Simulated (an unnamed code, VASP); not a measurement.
# GeSe (GeSe monolayer (from Pnma)) in two plane-wave programs, part 2 of 2

Wanted: the spread between two codes on one cell, functional and k mesh. Of the first pair: The structure shown is the start of the unnamed-code relaxation below; VASP solves that cell, so the two are compared at the walk's first step.

VASP 6.6.1 and the unnamed code.

So far: The structure; the unnamed code: relaxation, PBEsol; VASP: single point, PBEsol, start cell, pair 1.

## Step 3: VASP: single point, PBEsol, start cell, pair 1 (continued)

Level of this step: PBEsol; plane waves and PAW (Ge_d, Se) (VASP).

Numbers of over 12 decimals in the logs are rounded to 6 here.

From OUTCAR (step 3):

```text
ion  position               nearest neighbor table
   1  0.000  0.000  0.409-   3 2.54   4 2.58   4 2.58
   2  0.500  0.500  0.503-   4 2.54   3 2.58   3 2.58
   3  0.891  0.000  0.493-   1 2.54   2 2.58   2 2.58
   4  0.391  0.500  0.419-   2 2.54   1 2.58   1 2.58

  LATTYP: Found a simple orthorhombic cell.
 ALAT       =     3.8200000000
 B/A-ratio  =     1.1465968586
 C/A-ratio  =     7.6878633508

 Subroutine GETGRP returns: Found  4 space group operations
 (whereof  2 operations were pure point group operations)

The static configuration has the point symmetry C_1h.
 The point group associated with its full space group is C_2v.

 Found     25 irreducible k-points:

   k-points           NKPTS =     25   k-points in BZ     NKDIM =     25   number of bands    NBANDS=     26

   dimension x,y,z NGX =    30 NGY =   28 NGZ =  196
   dimension x,y,z NGXF=    60 NGYF=   56 NGZF=  392

   ENCUT  =  410.0 eV  30.13 Ry    5.49 a.u.   7.23  6.31 48.49*2*pi/ulx,y,z

   NELECT =      40.0000    total number of electrons

 k-points in reciprocal lattice and weights: Automatic mesh
   0.00000000  0.00000000  0.00000000       0.014
   0.12500000  0.00000000  0.00000000       0.028
   0.25000000  0.00000000  0.00000000       0.028
   0.37500000  0.00000000  0.00000000       0.028
   0.50000000  0.00000000  0.00000000       0.014
   0.00000000  0.11111111  0.00000000       0.028
   0.12500000  0.11111111  0.00000000       0.056
   0.25000000  0.11111111  0.00000000       0.056
   0.37500000  0.11111111  0.00000000       0.056
[...]
0.37500000  0.44444444  0.00000000       0.056
   0.50000000  0.44444444  0.00000000       0.028

 dipolmoment           0.000000      0.000000      0.000003 electrons x Angstroem

 average (electrostatic) potential at core
       1 -81.7287       2 -81.7287       3 -60.9741       4 -60.9741

 E-fermi :  -2.4019

 k-point     1 :       0.0000    0.0000    0.0000
  band No.  band energies     occupation
    ...
     16      -6.5622      2.00000
     17      -5.9898      2.00000
     18      -4.6892      2.00000
     19      -4.4703      2.00000
     20      -2.9894      2.00000
     21      -1.8388      0.00000
     22      -0.3297      0.00000
     23       0.2576      0.00000
     24       1.0928      0.00000
     25       1.1042      0.00000
    ...

 k-point     2 :       0.1250    0.0000    0.0000
  band No.  band energies     occupation
    ...
     16      -6.2689      2.00000
     17      -5.9010      2.00000
     18      -4.4510      2.00000
     19      -4.3122      2.00000
     20      -3.2674      2.00000
     21      -1.6415      0.00000
     22      -0.1907      0.00000
     23      -0.1127      0.00000
     24       0.7573      0.00000
     25       1.2114      0.00000
    ...

 k-point     3 :       0.2500    0.0000    0.0000
  band No.  band energies     occupation
    ...
     16      -5.6466      2.00000
     17      -5.6033      2.00000
     18      -4.4387      2.00000
     19      -3.8461      2.00000
     20      -3.5105      2.00000
     21      -1.2099      0.00000
     22      -0.9574      0.00000
     23      -0.0017      0.00000
     24       0.1526      0.00000
     25       1.4105      0.00000
    ...

  Total       -0.3008312     -0.0686135     -0.6985767      0.0000000      0.0000000      0.0000000
  in kB       -0.9809052     -0.2237246     -2.2778137      0.0000000      0.0000000      0.0000000
  external PRESSURE =      -1.1608145 kB  Pullay stress =       0.0000000 kB

  energy-cutoff  :      410.00
  volume of cell :      491.37
      direct lattice vectors                 reciprocal lattice vectors
     4.380000000  0.000000000  0.000000000     0.228310502  0.000000000  0.000000000
     0.000000000  3.820000000  0.000000000     0.000000000  0.261780105  0.000000000
     0.000000000  0.000000000 29.367638000     0.000000000  0.000000000  0.034051087

 POSITION                                       TOTAL-FORCE (eV/Angst)
 -----------------------------------------------------------------------------------
      0.00000      0.00000     12.00000        -0.055438      0.000000      0.242723
      2.19000      1.91000     14.78382        -0.055438      0.000000     -0.242723
      3.90258      0.00000     14.49249         0.055438      0.000000      0.049486
      1.71258      1.91000     12.29133         0.055438      0.000000     -0.049486
 -----------------------------------------------------------------------------------
    total drift:                               -0.000306      0.000000      0.000495

  FREE ENERGIE OF THE ION-ELECTRON SYSTEM (eV)
  ---------------------------------------------------
  free  energy   TOTEN  =       -18.0989234991 eV

  energy  without entropy=      -18.0989234991  energy(sigma->0) =      -18.09892350

 vacuum level on the upper side and lower side of the slab         1.640         1.640

 total charge
# of ion       s       p       d       tot
------------------------------------------
    1        1.314   0.816  10.021  12.151
    2        1.314   0.816  10.021  12.151
    3        1.473   2.315   0.034   3.821
    4        1.473   2.315   0.034   3.821
--------------------------------------------------
tot          5.574   6.261  20.109  31.944

[... 3 further parts left out ...]
```

## Step 4: Differences

Known differences besides the potentials themselves: the unnamed code cuts the interaction across the vacuum, VASP repeats the sheet with a dipole correction (LDIPOL); the data sets hold 60 valence electrons in the unnamed code (on its default PAW (the set named soft_2) files) and 40 in VASP; the cutoff is 420 eV in the unnamed code and 410 eV in VASP; the unnamed code makes its cores anew for this functional, VASP keeps those of its PBE data sets. Total energies have different zeros and are not compared.

Forces (eV/Å; atoms numbered as in POSCAR):

| atom | unnamed code x, y, z | VASP x, y, z |
| --- | --- | --- |
| Ge1 | -0.043, 0.000, 0.261 | -0.055, 0.000, 0.243 |
| Ge2 | -0.043, 0.000, -0.261 | -0.055, 0.000, -0.243 |
| Se3 | 0.043, 0.000, 0.038 | 0.055, 0.000, 0.049 |
| Se4 | 0.043, 0.000, -0.038 | 0.055, 0.000, -0.049 |

The forces differ by 11 meV/Å r.m.s., which is 10.7 % of the r.m.s. force of 0.106 eV/Å (both taken over all components). Where the cell holds vacuum, a pressure given here is an average over it and none of the material.

## Step 5: unnamed code: relaxation, PBEsol

This run makes the geometry at which the two programs are then compared.

The structure compared here is the end of the unnamed-code relaxation.

This is the run of step 2 again, met here at its other cell.

## Step 6: VASP: single point, PBEsol, relaxed cell, pair 2

The same cell, functional, mesh and smearing now go to VASP, with its own data sets.

File INCAR:

```
SYSTEM = GeSe
PREC = Accurate
ENCUT = 410
EDIFF = 1E-06
NELM = 120
ISMEAR = -1
SIGMA = 0.02
LREAL = .FALSE.
ALGO = Normal
GGA = PS
NBANDS = 26
LORBIT = 11
LWAVE = .FALSE.
LCHARG = .FALSE.
ISIF = 2
LDIPOL = .TRUE.
IDIPOL = 3
DIPOL = 0.5 0.5 0.456
LVHAR = .TRUE.
LASPH = .TRUE.
GGA_COMPAT = .FALSE.
EFERMI = MIDGAP
NELMDL = -8
KPAR = 2
```

File POSCAR:

```
GeSe
1.0
    4.0707236656      0.0000000000      0.0000000000
    0.0000000000      3.9423044029      0.0000000000
    0.0000000000      0.0000000000     29.3676383716
Ge Se
2 2
Direct
    0.9759894860      0.0000000000      0.4161253834
    0.4759894860      0.5000000000      0.4958927932
    0.9150105140      0.0000000000      0.5009220529
    0.4150105140      0.5000000000      0.4110961237
```

File KPOINTS:

```
Automatic mesh
0
Gamma
8 9 1
0 0 0
```

The projector-augmented-wave data sets are Ge_d and Se (PBE family, release 64).

Started as:

```sh
mpirun -np 2 vasp_std
```

The program printed:

```text
[banner, memory and clock lines left out]
running    2 mpi-ranks, on    1 nodes
[...]
[... a notice as in an earlier step ...]

 LDA part: xc-table for (Slater+PW92), standard interpolation
 POSCAR, INCAR and KPOINTS ok, starting setup
[...]
entering main loop
       N       E                     dE             d eps       ncg     rms          rms(c)
DAV:   1     0.268470369057E+03    0.26847E+03   -0.16461E+04  1500   0.131E+03
DAV:   2     0.207419759683E+02   -0.24773E+03   -0.24300E+03  1778   0.267E+02
DAV:   3    -0.171698869411E+02   -0.37912E+02   -0.37757E+02  1926   0.125E+02
DAV:   4    -0.184083771133E+02   -0.12385E+01   -0.12331E+01  1620   0.290E+01
[...]
DAV:  23    -0.182123031956E+02   -0.63821E-05   -0.15548E-07  1106   0.151E-03    0.196E-04
DAV:  24    -0.182123049067E+02   -0.17111E-05   -0.30114E-08  1170   0.891E-04    0.132E-04
DAV:  25    -0.182123057853E+02   -0.87856E-06   -0.96041E-09   958   0.540E-04
   1 F= -.18212306E+02 E0= -.18212306E+02  d E =-.176958E-11
```

Hardware: 2 MPI ranks of Intel Xeon Platinum 8375C at 2.90GHz (Ice Lake), shared host.

From OUTCAR (step 6):

```text
  Total       -0.0732071     -0.0951374     -0.0394663      0.0000000      0.0000000      0.0000000
  in kB       -0.2488701     -0.3234230     -0.1341670      0.0000000      0.0000000      0.0000000
  external PRESSURE =      -0.2354867 kB  Pullay stress =       0.0000000 kB

 POSITION                                       TOTAL-FORCE (eV/Angst)
 -----------------------------------------------------------------------------------
      3.97298      0.00000     12.22062        -0.007977      0.000000     -0.017604
      1.93762      1.97115     14.56320        -0.007977      0.000000      0.017604
      3.72475      0.00000     14.71090         0.007977      0.000000      0.019224
      1.68939      1.97115     12.07292         0.007977      0.000000     -0.019224
 -----------------------------------------------------------------------------------
    total drift:                               -0.003295      0.000000     -0.000120

  FREE ENERGIE OF THE ION-ELECTRON SYSTEM (eV)
  ---------------------------------------------------
  free  energy   TOTEN  =       -18.2123057853 eV

  energy  without entropy=      -18.2123057853  energy(sigma->0) =      -18.21230579

[... 1 part as in an earlier step ...]

[... 2 further parts left out ...]
[key lines of the parts left out:]
E-fermi :  -2.1300
```

## Step 7: Side by side

What differs besides the data sets and the points named for the pairs above, as far as they apply: the data sets hold 60 valence electrons in the unnamed code (on its default PAW (the set named soft_2) files) and 40 in VASP. Total energies have different zeros and are not compared.

Both answers:

| quantity | unnamed code | VASP | difference |
| --- | --- | --- | --- |
| gap on the k mesh (eV) | 0.987 | 0.982 | +0.005 |

The largest component of a force difference here is 18 meV/Å. A gap on the mesh is an upper bound, since the band edges may lie between its points. Where the cell holds vacuum, a pressure given here is an average over it and none of the material.

## Step 8: Results

```
r.m.s. force difference (single point, PBEsol, start cell, pair 1)           : 11 meV/Å
difference in gap on the k mesh (single point, PBEsol, relaxed cell, pair 2) : 0.0055 eV
r.m.s. force difference (single point, PBEsol, relaxed cell, pair 2)         : 11 meV/Å
```

What this shows: The r.m.s. force difference is 11 meV/Å (single point, PBEsol, start cell, pair 1), within the 12 meV/Å picked in this series as the mark of a large difference. The data sets hold unlike numbers of valence electrons (60 in the unnamed code and 40 in VASP), so part of the differences may come from the potentials. Such differences can come from data sets, numerical settings and the points named under the comparisons, not from the functional's error against experiment.

[Lines on the potential files, build, host, timing and source positions are cut from VASP's logs without a mark.]

[Logs are printed without paths, hosts, clocks, repeated set-up lines and the standing remarks that a program may print on its own settings, such as how far it seeks lower states.]

[Hosts, paths, dates, database ids (printed as entryN), source tags and the programs' standing remarks are cut or masked in the printed files.]

[VASP runs that did not converge can be left out without a line of their own.]
